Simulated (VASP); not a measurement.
# LaHg2 (P6/mmm) in VASP: further runs, part 2 of 2

VASP 6.6.1. Earlier steps stand in the parts before.

## (3) Relaxation of shape and atoms at fixed volume, PBEsol

The input, INCAR:

```
PREC = Accurate
ENCUT = 600
EDIFF = 1E-6
ISMEAR = -1
SIGMA = 0.05
LREAL = False
LASPH = True
NELM = 80
ALGO = Normal
ISIF = 4
LWAVE = False
LCHARG = False
GGA = PS
IBRION = 2
NSW = 50
EDIFFG = -0.01
```

The input, KPOINTS:

```
regular mesh
0
Gamma
  9 9 10
```

The input, POSCAR:

```
LaHg2
1.0
    4.6965559200      0.0000000000      0.0000000000
   -2.3482779600      4.0673367370      0.0000000000
    0.0000000000      0.0000000000      3.4480563834
La Hg
1 2
Direct
    0.0000000000      0.0000000000      0.0000000000
    0.3333333333      0.6666666667      0.5000000000
    0.6666666667      0.3333333333      0.5000000000
```

Potentials or basis: VASP PAW PBE potentials, release 64 (La, Hg).

Command:

```bash
$ cat potpaw_PBE.64/La/POTCAR potpaw_PBE.64/Hg/POTCAR > POTCAR
$ mpirun -np 1 vasp_std > vasp.out
```

OUTCAR:

```text
PREC = Accurate
   ENCUT = 600
   EDIFF = 1E-6
   ISMEAR = -1
   LREAL = False
   LASPH = True
   NELM = 80
   ISIF = 4
   GGA = PS
   IBRION = 2
   NSW = 50
   EDIFFG = -0.01

 ion  position               nearest neighbor table
   1  0.000  0.000  0.000-   2 3.21   3 3.21   2 3.21   3 3.21   2 3.21   2 3.21   3 3.21   3 3.21
                             3 3.21   3 3.21   2 3.21   2 3.21
   2  0.333  0.667  0.500-   3 2.71   3 2.71   3 2.71   1 3.21   1 3.21   1 3.21   1 3.21   1 3.21
                             1 3.21
   3  0.667  0.333  0.500-   2 2.71   2 2.71   2 2.71   1 3.21   1 3.21   1 3.21   1 3.21   1 3.21
                             1 3.21

  LATTYP: Found a hexagonal cell.
 ALAT       =     4.6965559200
 C/A-ratio  =     0.7341670028

  Lattice vectors:

[... 367 lines left out ...]

 number of electron      35.0000001 magnetization

 Free energy of the ion-electron system (eV)
  ---------------------------------------------------
  ext. energy  EPLUGINS =         0.00000000
  ---------------------------------------------------
  free energy    TOTEN  =        -7.94352894 eV

  energy without entropy =       -7.92774871  energy(sigma->0) =       -7.93563882

 E-fermi :   7.3420     XC(G=0): -11.6971

 val. band max:        7.3208078757   @ k =   0.0000   0.0000   0.3000
 cond. band min:       7.3474205309   @ k =   0.2222   0.0000   0.1000
 fundamental gap:      0.0266126552
 Fermi energy:         7.3420000423

 k-point     1 :       0.0000    0.0000    0.0000
  band No.  band energies     occupation
      1     -25.3752      2.00000
      2      -9.2731      2.00000
      3      -9.2731      2.00000
      4      -7.7580      2.00000
      5      -1.7877      2.00000
      6      -1.3580      2.00000
[... 565 lines left out ...]
     20       8.9856      0.00000
     21       9.5945      0.00000

 [... further k-points ...]
[... 5 lines left out ...]
  --------------------------------------------------------------------------------------
  -------------------------------------------------------------------------------------
  Total        4.6258788      4.6258788      4.5871865      0.0000000      0.0000000      0.0000000
  in kB      112.5228823    112.5228823    111.5817041      0.0000000      0.0000000      0.0000000
  external PRESSURE =     112.2091562 kB  Pullay stress =       0.0000000 kB
[... 18 lines left out ...]
  FREE ENERGIE OF THE ION-ELECTRON SYSTEM (eV)
  ---------------------------------------------------
  free  energy   TOTEN  =        -7.9435289374 eV

  energy  without entropy=       -7.9277487062  energy(sigma->0) =       -7.93563882

 reached required accuracy - stopping structural energy minimisation
```

OSZICAR:

```text
N       E                     dE             d eps       ncg     rms          rms(c)
DAV:   1     0.336868718140E+03    0.33687E+03   -0.16494E+04  3136   0.277E+03
DAV:   2     0.597543634690E+02   -0.27711E+03   -0.25721E+03  3632   0.394E+02
DAV:   3    -0.131783944090E+01   -0.61072E+02   -0.59879E+02  4335   0.174E+02
DAV:   4    -0.871534216652E+01   -0.73975E+01   -0.68490E+01  5038   0.499E+01
[... 82 lines left out ...]
       N       E                     dE             d eps       ncg     rms          rms(c)
DAV:   1    -0.794353726492E+01   -0.16749E-04   -0.44099E-04  3754   0.277E-01    0.140E-02
DAV:   2    -0.794353140223E+01    0.58627E-05   -0.12572E-05  4541   0.376E-02    0.714E-03
DAV:   3    -0.794352898880E+01    0.24134E-05   -0.42958E-06  3521   0.194E-02    0.227E-03
DAV:   4    -0.794352893744E+01    0.51352E-07   -0.45656E-07  1667   0.790E-03
  15 F= -.79435289E+01 E0= -.79356388E+01  d E =-.193286E-04
```

CONTCAR:

```text
LaHg2
   1.00000000000000
     4.9073270844465080    0.0000000000000000    0.0000000000000000
    -2.4536635422232540    4.2498699197711947    0.0000000000000000
     0.0000000000000000    0.0000000000000000    3.1582270064452569
  La              Hg
     1     2
Direct
     0.0000000000000000    1.0000000000000000    0.0000000000000000
     0.3333333332999970    0.6666666667000030    0.5000000000000000
     0.6666666667000030    0.3333333332999970    0.5000000000000000

  0.00000000E+00  0.00000000E+00  0.00000000E+00
  0.00000000E+00  0.00000000E+00  0.00000000E+00
  0.00000000E+00  0.00000000E+00  0.00000000E+00
```

Wall time 5.1 min (1 thread of Intel Xeon 6975P-C (Granite Rapids), shared host); peak memory 0.32 GiB.

Results:

```yaml
Free_energy: -7.9435 eV
Energy_gained_by_relaxing: 62.2 meV/atom
Ionic_steps: 15
Pressure_after_relaxing: 11.2 GPa
Band_gap_on_the_k_mesh: zero (an odd number of electrons rules out a gap without spin polarisation)
```

The path:
```
step  energy change (eV)  largest force (eV/Å)  pressure (GPa)  volume (Å³)
   1              0.0000                0.0000           16.07        65.87
   2             -0.1350                0.0000           13.40        65.87
   3             -0.1865                0.0000           11.09        65.87
   4             -0.1866                0.0000           11.22        65.87
   5             -0.1866                0.0000           11.22        65.87
   6             -0.1867                0.0000           11.22        65.87
   7             -0.1867                0.0000           11.22        65.87
   8             -0.1867                0.0000           11.22        65.87
   9             -0.1867                0.0000           11.22        65.87
  10             -0.1867                0.0000           11.22        65.87
  11             -0.1867                0.0000           11.22        65.87
  12             -0.1867                0.0000           11.22        65.87
  13             -0.1867                0.0000           11.22        65.87
  14             -0.1867                0.0000           11.20        65.87
  15             -0.1867                0.0000           11.22        65.87
```

Final structure:
```
CELL_PARAMETERS angstrom
4.90733 0.00000 0.00000
-2.45366 4.24987 0.00000
0.00000 0.00000 3.15823
ATOMIC_POSITIONS crystal
La 0.00000 0.00000 0.00000
Hg 0.33333 0.66667 0.50000
Hg 0.66667 0.33333 0.50000
```

Levels at points of the mesh, in eV from the Fermi level:
```
           k point  band 16  band 17  band 18  band 19  band 20  band 21
(0.00, 0.00, 0.00)    -1.83    -1.83    -0.95    -0.47     1.92     1.92
(0.00, 0.00, 0.50)    -3.23     0.44     0.44     1.10     1.10     1.58
```

Caveat: the PAW data sets were made with another functional, which shifts forces and pressure a little; spin-orbit coupling is left out, which moves the levels of the heavy elements.
